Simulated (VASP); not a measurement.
**Ti2O3 (Tistarite) with r2SCAN: from relaxation to properties**

Aim: relax Ti2O3 (Tistarite), then compute properties on the relaxed cell. The steps: relaxing cell and atoms (r2SCAN), single point with fields (r2SCAN), band structure (r2SCAN), total and projected DOS (r2SCAN), electric field gradients (r2SCAN), volume scan with r2SCAN, fit for r2SCAN and self-consistent run (r2SCAN), changed input. Left out of this account: 1 further run (core levels: core levels are not valid at this level). The start is a cell from a database of measured crystal structures.

Program: VASP 6.6.1. Level of theory: r2SCAN, no spin polarisation; plane waves and PAW (Ti_sv, O). Results are calculated unless marked as measured.

The database entry behind the starting cell differs from later determinations by our own check (about 0.2 % off), so it need not match the best structure at ambient conditions.

### 1. The structure

Before any relaxation, the start is as follows. The structure is trigonal, space group R-3c (No. 167). Conventional cell: a = 5.149 Å, b = 5.149 Å, c = 13.642 Å, α = 90.00°, β = 90.00°, γ = 120.00°. Nearest to Ti lie 6 O at 2.01 to 2.08 Å. O has 4 Ti at 2.01 to 2.08 Å nearest. Farther neighbours and most contacts between anions are not listed.

### 2. Relaxing cell and atoms (r2SCAN)

Properties are meant for the cell that this level of theory prefers, so cell and atoms are relaxed first (ISIF = 3) until forces and stress are small; EDIFFG sets the threshold. r2SCAN adds the kinetic-energy density, costs more than a GGA and is run with LASPH.

INCAR

```
SYSTEM = Ti2O3
PREC = Accurate
ENCUT = 520
EDIFF = 1E-06
NELM = 100
ISMEAR = 0
SIGMA = 0.05
LREAL = .FALSE.
ALGO = Normal
METAGGA = R2SCAN
LASPH = .TRUE.
NBANDS = 52
LORBIT = 11
LWAVE = .FALSE.
LCHARG = .FALSE.
KPAR = 8
IBRION = 2
NSW = 60
ISIF = 3
EDIFFG = -0.01
```

POSCAR

```
Ti2O3
1.0
    2.5745000000      1.4863882680      4.5473333333
   -2.5745000000      1.4863882680      4.5473333333
    0.0000000000     -2.9727765361      4.5473333333
Ti O
4 6
Direct
    0.3450000000      0.3450000000      0.3450000000
    0.1550000000      0.1550000000      0.1550000000
    0.6550000000      0.6550000000      0.6550000000
    0.8450000000      0.8450000000      0.8450000000
    0.5670000000      0.9330000000      0.2500000000
    0.2500000000      0.5670000000      0.9330000000
    0.9330000000      0.2500000000      0.5670000000
    0.4330000000      0.0670000000      0.7500000000
    0.7500000000      0.4330000000      0.0670000000
    0.0670000000      0.7500000000      0.4330000000
```

KPOINTS

```
Automatic mesh
0
Gamma
5 5 5
0 0 0
```

PAW data sets: Ti_sv and O (PBE family, release 64).

On the command line:

```console
> mpirun -np 8 vasp_std
```

What it wrote:

```text
[banner, memory and clock lines left out]
running    8 mpi-ranks, on    1 nodes
 distrk:  each k-point on    1 cores,    8 groups
 distr:  one band on    1 cores,    1 groups

 POSCAR found type information on POSCAR TiO
 POSCAR found :  2 types and      10 ions
|                                                                             |
|           W    W    AA    RRRRR   N    N  II  N    N   GGGG   !!!           |
|           W    W   A  A   R    R  NN   N  II  NN   N  G    G  !!!           |
|           W    W  A    A  R    R  N N  N  II  N N  N  G       !!!           |
|           W WW W  AAAAAA  RRRRR   N  N N  II  N  N N  G  GGG   !            |
|           WW  WW  A    A  R   R   N   NN  II  N   NN  G    G                |
|           W    W  A    A  R    R  N    N  II  N    N   GGGG   !!!           |
|                                                                             |
|     For optimal performance we recommend to set                             |
|       NCORE = 2 up to number-of-cores-per-socket                            |
|     NCORE specifies how many cores store one orbital (NPAR=cpu/NCORE).      |
|     This setting can greatly improve the performance of VASP for DFT.       |
|     The default, NCORE=1 might be grossly inefficient on modern             |
|     multi-core architectures or massively parallel machines. Do your        |
|     Unfortunately you need to use the default for GW and RPA                |
|     calculations (for HF NCORE is supported but not extensively tested      |
|     yet).                                                                   |
|                                                                             |

|                                                                             |
|               ----> ADVICE to this user running VASP <----                  |
|                                                                             |
|     You enforced a specific xc type in the INCAR file but a different       |
|     [... a line on the potential file left out ...]
|     I HOPE YOU KNOW WHAT YOU ARE DOING!                                     |
|                                                                             |

 LDA part: xc-table for (None), standard interpolation
 POSCAR, INCAR and KPOINTS ok, starting setup
 FFT: planning ... GRIDC
 FFT: planning ... GRID_SOFT
 FFT: planning ... GRID
 WAVECAR not read
 entering main loop
       N       E                     dE             d eps       ncg     rms          rms(c)
DAV:   1     0.132620970406E+04    0.13262E+04   -0.42940E+04  2000   0.202E+03
DAV:   2     0.104395494088E+03   -0.12218E+04   -0.11790E+04  1980   0.630E+02
DAV:   3    -0.143021665118E+03   -0.24742E+03   -0.24248E+03  2648   0.248E+02
DAV:   4    -0.164157400959E+03   -0.21136E+02   -0.20769E+02  3112   0.734E+01
DAV:   5    -0.165371432535E+03   -0.12140E+01   -0.12073E+01  3144   0.145E+01    0.361E+01
DAV:   6    -0.117976177445E+03    0.47395E+02   -0.10533E+02  2728   0.855E+01    0.101E+01
DAV:   7    -0.119231002224E+03   -0.12548E+01   -0.74706E+00  2852   0.132E+01    0.686E+00
DAV:   8    -0.119549212402E+03   -0.31821E+00   -0.27516E+00  2596   0.955E+00    0.315E+00
DAV:   9    -0.119368938781E+03    0.18027E+00   -0.16370E+00  2552   0.707E+00    0.935E-01
DAV:  10    -0.119367856952E+03    0.10818E-02   -0.13332E-01  2496   0.252E+00    0.280E-01
DAV:  11    -0.119369300982E+03   -0.14440E-02   -0.14103E-02  2988   0.680E-01    0.120E-01
DAV:  12    -0.119369079878E+03    0.22110E-03   -0.13643E-03  2456   0.202E-01    0.510E-02
DAV:  13    -0.119369111834E+03   -0.31956E-04   -0.26466E-04  2948   0.102E-01    0.213E-02
DAV:  14    -0.119369108078E+03    0.37561E-05   -0.67378E-05  2756   0.467E-02    0.901E-03
DAV:  15    -0.119369110746E+03   -0.26682E-05   -0.23584E-06  1720   0.101E-02    0.468E-03
DAV:  16    -0.119369109800E+03    0.94589E-06   -0.14862E-06  1256   0.677E-03
   1 F= -.11936911E+03 E0= -.11936786E+03  d E =-.119369E+03
 curvature:   0.00 expect dE= 0.000E+00 dE for cont linesearch  0.000E+00
 trial: gam= 0.00000 g(F)=  0.132E-01 g(S)=  0.330E-01 ort = 0.000E+00 (trialstep = 0.100E+01)
 search vector abs. value=  0.462E-01
 bond charge predicted
       N       E                     dE             d eps       ncg     rms          rms(c)
DAV:   1    -0.119539207242E+03   -0.17010E+00   -0.10509E+01  2392   0.296E+01    0.390E+00
DAV:   2    -0.119413948389E+03    0.12526E+00   -0.11064E+00  2320   0.720E+00    0.194E+00
DAV:   3    -0.119372366127E+03    0.41582E-01   -0.37655E-01  2284   0.364E+00    0.592E-01
DAV:   4    -0.119374307153E+03   -0.19410E-02   -0.58713E-02  2532   0.131E+00    0.244E-01
DAV:   5    -0.119375221713E+03   -0.91456E-03   -0.15720E-03  2716   0.229E-01    0.179E-01
DAV:   6    -0.119377608808E+03   -0.23871E-02   -0.54815E-03  3360   0.259E-01    0.106E-01
DAV:   7    -0.119377956988E+03   -0.34818E-03   -0.93816E-04  2660   0.136E-01    0.430E-02
DAV:   8    -0.119377961009E+03   -0.40206E-05   -0.13605E-04  2708   0.623E-02    0.234E-02
DAV:   9    -0.119377981290E+03   -0.20281E-04   -0.45156E-05  2564   0.528E-02    0.101E-02
DAV:  10    -0.119377980830E+03    0.45999E-06   -0.52845E-06  2184   0.165E-02
   2 F= -.11937798E+03 E0= -.11937662E+03  d E =-.887103E-02
[...]
3 F= -.11938350E+03 E0= -.11938221E+03  d E =-.143935E-01
[...]
4 F= -.11939169E+03 E0= -.11939026E+03  d E =-.818257E-02
[...]
5 F= -.11939284E+03 E0= -.11939134E+03  d E =-.933696E-02
[...]
6 F= -.11939285E+03 E0= -.11939136E+03  d E =-.934908E-02
 curvature:  -0.89 expect dE=-0.393E-03 dE for cont linesearch -0.332E-07
 trial: gam= 0.02271 g(F)=  0.269E-03 g(S)=  0.173E-03 ort =-0.250E-04 (trialstep = 0.102E+01)
 search vector abs. value=  0.449E-03
 bond charge predicted
       N       E                     dE             d eps       ncg     rms          rms(c)
DAV:   1    -0.119392650640E+03    0.20139E-03   -0.92375E-02  2016   0.262E+00    0.174E-01
DAV:   2    -0.119393252416E+03   -0.60178E-03   -0.95580E-03  2128   0.566E-01    0.101E-01
DAV:   3    -0.119393123039E+03    0.12938E-03   -0.67928E-04  2624   0.157E-01    0.154E-02
DAV:   4    -0.119393132308E+03   -0.92688E-05   -0.76043E-05  2496   0.557E-02    0.805E-03
DAV:   5    -0.119393132045E+03    0.26330E-06   -0.32071E-06  1948   0.123E-02
   7 F= -.11939313E+03 E0= -.11939162E+03  d E =-.279627E-03
 trial-energy change:   -0.000280  1 .order   -0.000288   -0.000452   -0.000123
 step:   1.5127(harm=  1.4078)  dis= 0.00169  next Energy=  -119.393161 (dE=-0.308E-03)
 reached required accuracy - stopping structural energy minimisation
```

Elapsed: 3.4 min, on 8 MPI ranks of Intel Xeon 6975P-C (Granite Rapids), shared host; peak memory 2.6 GiB; 22 min of CPU time.

The logs omit lines about the potential files and the build; timing stands in the text.

OUTCAR, selected parts (step 2):

```text
ion  position               nearest neighbor table
   1  0.345  0.345  0.345-   9 2.01  10 2.01   8 2.01   7 2.08   5 2.08   6 2.08   2 2.59
   2  0.155  0.155  0.155-  10 2.01   9 2.01   8 2.01   6 2.08   5 2.08   7 2.08   1 2.59
   3  0.655  0.655  0.655-   6 2.01   7 2.01   5 2.01  10 2.08   8 2.08   9 2.08   4 2.59
   4  0.845  0.845  0.845-   7 2.01   6 2.01   5 2.01   9 2.08   8 2.08  10 2.08   3 2.59
   5  0.567  0.933  0.250-   3 2.01   4 2.01   1 2.08   2 2.08
   6  0.250  0.567  0.933-   3 2.01   4 2.01   2 2.08   1 2.08
   7  0.933  0.250  0.567-   4 2.01   3 2.01   1 2.08   2 2.08
   8  0.433  0.067  0.750-   1 2.01   2 2.01   3 2.08   4 2.08
   9  0.750  0.433  0.067-   1 2.01   2 2.01   4 2.08   3 2.08
  10  0.067  0.750  0.433-   2 2.01   1 2.01   3 2.08   4 2.08

  LATTYP: Found a trigonal (rhomboedric) cell.
 ALAT       =     5.4328299051
 COS(alpha) =     0.5508787832

 Subroutine GETGRP returns: Found 12 space group operations
 (whereof  6 operations were pure point group operations)

The static configuration has the point symmetry S_6 .
 The point group associated with its full space group is D_3d.

 Found     19 irreducible k-points:

   k-points           NKPTS =     19   k-points in BZ     NKDIM =     19   number of bands    NBANDS=     52

   dimension x,y,z NGX =    40 NGY =   40 NGZ =   40
   dimension x,y,z NGXF=    80 NGYF=   80 NGZF=   80

   ENCUT  =  520.0 eV  38.22 Ry    6.18 a.u.  10.10 10.10 10.10*2*pi/ulx,y,z

   NELECT =      84.0000    total number of electrons

 k-points in reciprocal lattice and weights: Automatic mesh
   0.00000000  0.00000000  0.00000000       0.008
   0.20000000  0.00000000 -0.00000000       0.048
   0.40000000  0.00000000  0.00000000       0.048
   0.20000000  0.20000000 -0.00000000       0.048
   0.40000000  0.20000000 -0.00000000       0.096
  -0.40000000  0.20000000  0.00000000       0.096
  -0.20000000  0.20000000  0.00000000       0.048
   0.40000000  0.40000000  0.00000000       0.048
  -0.40000000  0.40000000  0.00000000       0.048
[...]
0.40000000  0.40000000  0.40000000       0.016
  -0.40000000  0.40000000  0.40000000       0.048

 average (electrostatic) potential at core
       1 -78.1578       2 -78.1578       3 -78.1578       4 -78.1578       5 -72.0268
       6 -72.0268       7 -72.0268       8 -72.0268       9 -72.0268      10 -72.0268

 E-fermi :   8.9958

 k-point     1 :       0.0000    0.0000    0.0000
  band No.  band energies     occupation
    ...
     39       4.4261      2.00000
     40       4.5872      2.00000
     41       7.8797      2.00000
     42       8.8893      1.99740
     43       8.8893      1.99740
     44       9.1808      0.00000
     45       9.3986      0.00000
     46       9.3986      0.00000
     47       9.4984      0.00000
     48       9.4984      0.00000
    ...

 k-point     2 :       0.2000    0.0000   -0.0000
  band No.  band energies     occupation
    ...
     38       3.8949      2.00000
     39       4.2188      2.00000
     40       4.4214      2.00000
     41       7.9950      2.00000
     42       8.5771      2.00000
     43       9.0488      0.13351
     44       9.2635      0.00000
     45       9.5228      0.00000
     46       9.5556      0.00000
     47       9.6064      0.00000
    ...

 k-point     3 :       0.4000    0.0000    0.0000
  band No.  band energies     occupation
    ...
     38       3.5963      2.00000
     39       4.1742      2.00000
     40       4.3240      2.00000
     41       8.1477      2.00000
     42       8.2787      2.00000
     43       9.2773      0.00000
     44       9.2946      0.00000
     45       9.6158      0.00000
     46       9.6188      0.00000
     47       9.9919      0.00000
    ...

  Total       -0.0616716     -0.0616716      0.0000495      0.0000000      0.0000000      0.0000000
  in kB       -0.9520753     -0.9520753      0.0007646      0.0000000      0.0000000      0.0000000
  external PRESSURE =      -0.6344620 kB  Pullay stress =       0.0000000 kB

  energy-cutoff  :      520.00
  volume of cell :      103.78
      direct lattice vectors                 reciprocal lattice vectors
     2.553979698  1.474540866  4.593029279     0.195772895  0.113029534  0.072573744
    -2.553979698  1.474540866  4.593029279    -0.195772895  0.113029534  0.072573744
     0.000000000 -2.949081732  4.593029279     0.000000000 -0.226059068  0.072573744

 POSITION                                       TOTAL-FORCE (eV/Angst)
 -----------------------------------------------------------------------------------
      0.00000     -0.00000      4.74331         0.000000     -0.000000      0.002271
      0.00000     -0.00000      2.14623        -0.000000      0.000000     -0.002271
      0.00000     -0.00000      9.03578        -0.000000      0.000000     -0.002271
      0.00000     -0.00000     11.63285         0.000000     -0.000000      0.002271
     -0.94720      1.47454      8.03780         0.009180      0.000000     -0.000000
     -0.80339     -1.55757      8.03780        -0.004590      0.007950     -0.000000
      1.75059      0.08303      8.03780        -0.004590     -0.007950      0.000000
      0.94720     -1.47454      5.74129        -0.009180      0.000000     -0.000000
      0.80339      1.55757      5.74129         0.004590     -0.007950      0.000000
     -1.75059     -0.08303      5.74129         0.004590      0.007950     -0.000000
 -----------------------------------------------------------------------------------
    total drift:                                0.000000     -0.000000      0.000000

  FREE ENERGIE OF THE ION-ELECTRON SYSTEM (eV)
  ---------------------------------------------------
  free  energy   TOTEN  =      -119.3931320448 eV

  energy  without entropy=     -119.3901111365  energy(sigma->0) =     -119.39162159

 reached required accuracy - stopping structural energy minimisation

 total charge
# of ion       s       p       d       tot
------------------------------------------
    1        2.177   6.212   1.852  10.242
    2        2.177   6.212   1.852  10.242
    3        2.177   6.212   1.852  10.242
    4        2.177   6.212   1.852  10.242
    5        1.566   3.542   0.000   5.108
    6        1.566   3.542   0.000   5.108
    7        1.566   3.542   0.000   5.108
    8        1.566   3.542   0.000   5.108
    9        1.566   3.542   0.000   5.108
   10        1.566   3.542   0.000   5.108
--------------------------------------------------
tot         18.106  46.100   7.410  71.615

[... 3 further parts left out ...]
```

This run has no spin polarisation, although Ti can carry a moment. The k-mesh is coarse for a metal. The PAW data sets were made with PBE, which is usual practice but a small mismatch for other functionals. The run keeps the 12 symmetry operations of its start, so it cannot find a distortion of lower symmetry.

Relaxation path:

| step | energy less that of the first step (eV) | largest force (eV/Å) | pressure (GPa) | volume (Å³) |
| --- | --- | --- | --- | --- |
| 1 | 0.0000 | 0.1765 | -1.98 | 104.41 |
| 2 | -0.0089 | 0.0040 | 2.89 | 102.46 |
| 3 | -0.0144 | 0.0732 | 0.98 | 103.20 |
| 4 | -0.0226 | 0.0088 | 0.37 | 103.58 |
| 5 | -0.0237 | 0.0294 | -0.03 | 103.80 |
| 6 | -0.0237 | 0.0259 | 0.00 | 103.78 |
| 7 | -0.0240 | 0.0092 | -0.06 | 103.78 |

| conventional cell, symmetrised | before | after | change |
| --- | --- | --- | --- |
| a (Å) | 5.149 | 5.108 | -0.8 % |
| b (Å) | 5.149 | 5.108 | -0.8 % |
| c (Å) | 13.642 | 13.779 | +1.0 % |
| volume (Å³/atom) | 10.44 | 10.38 | -0.6 % |

The atoms that moved most (Å, as changes of fractional coordinates times the final cell):

| atom | dx | dy | dz | length |
| --- | --- | --- | --- | --- |
| O8 | 0.012 | 0.000 | 0.000 | 0.012 |
| O5 | -0.012 | 0.000 | 0.000 | 0.012 |
| O10 | -0.006 | -0.011 | 0.000 | 0.012 |
| O9 | -0.006 | 0.011 | 0.000 | 0.012 |
| O7 | 0.006 | 0.011 | 0.000 | 0.012 |
| O6 | 0.006 | -0.011 | 0.000 | 0.012 |
| Ti2 | 0.000 | 0.000 | 0.010 | 0.010 |
| Ti1 | 0.000 | 0.000 | -0.010 | 0.010 |

Final coordinates:

```xyz
10
Lattice="2.5540 1.4745 4.5930 -2.5540 1.4745 4.5930 0.0000 -2.9491 4.5930" Properties=species:S:1:pos:R:3 pbc="T T T"
Ti    0.0000    0.0000    4.7433
Ti    0.0000    0.0000    2.1462
Ti    0.0000    0.0000    9.0358
Ti    0.0000    0.0000   11.6329
O    -0.9472    1.4745    8.0378
O    -0.8034   -1.5576    8.0378
O     1.7506    0.0830    8.0378
O     0.9472   -1.4745    5.7413
O     0.8034    1.5576    5.7413
O    -1.7506   -0.0830    5.7413
```

Numbers from this step:

* electrons: 84
* bands: 52
* irreducible k-points: 19
* symmetry operations: 12
* free energy (TOTEN): -119.3931 eV
* energy at zero smearing: -119.3916 eV
* Fermi energy: 8.996 eV
* pressure: -0.06345 GPa
* metallic: yes
* SCF cycles over all ionic steps: 63

It ends with a largest force of 0.009 eV/Å and a pressure of -0.06 GPa. The volume lies -0.6 % from that of the database's start, which holds the thermal and zero-point expansion of its experiment.

(Continued in part 2 of 6.)

[Lines on the potential files, build, host, timing and source positions are cut from VASP's logs without a mark.]

[Logs are printed without paths, hosts, clocks, repeated set-up lines and the standing remarks that a program may print on its own settings, such as how far it seeks lower states.]

[Hosts, paths, dates, database ids (printed as entryN), source tags and the programs' standing remarks are cut or masked in the printed files.]

[A measured line is paired with the nearest computed mode of its activity, which favours agreement.]

[In band tables of VASP the shares of atoms and orbitals are scaled to a sum of 1 inside the atoms' spheres.]
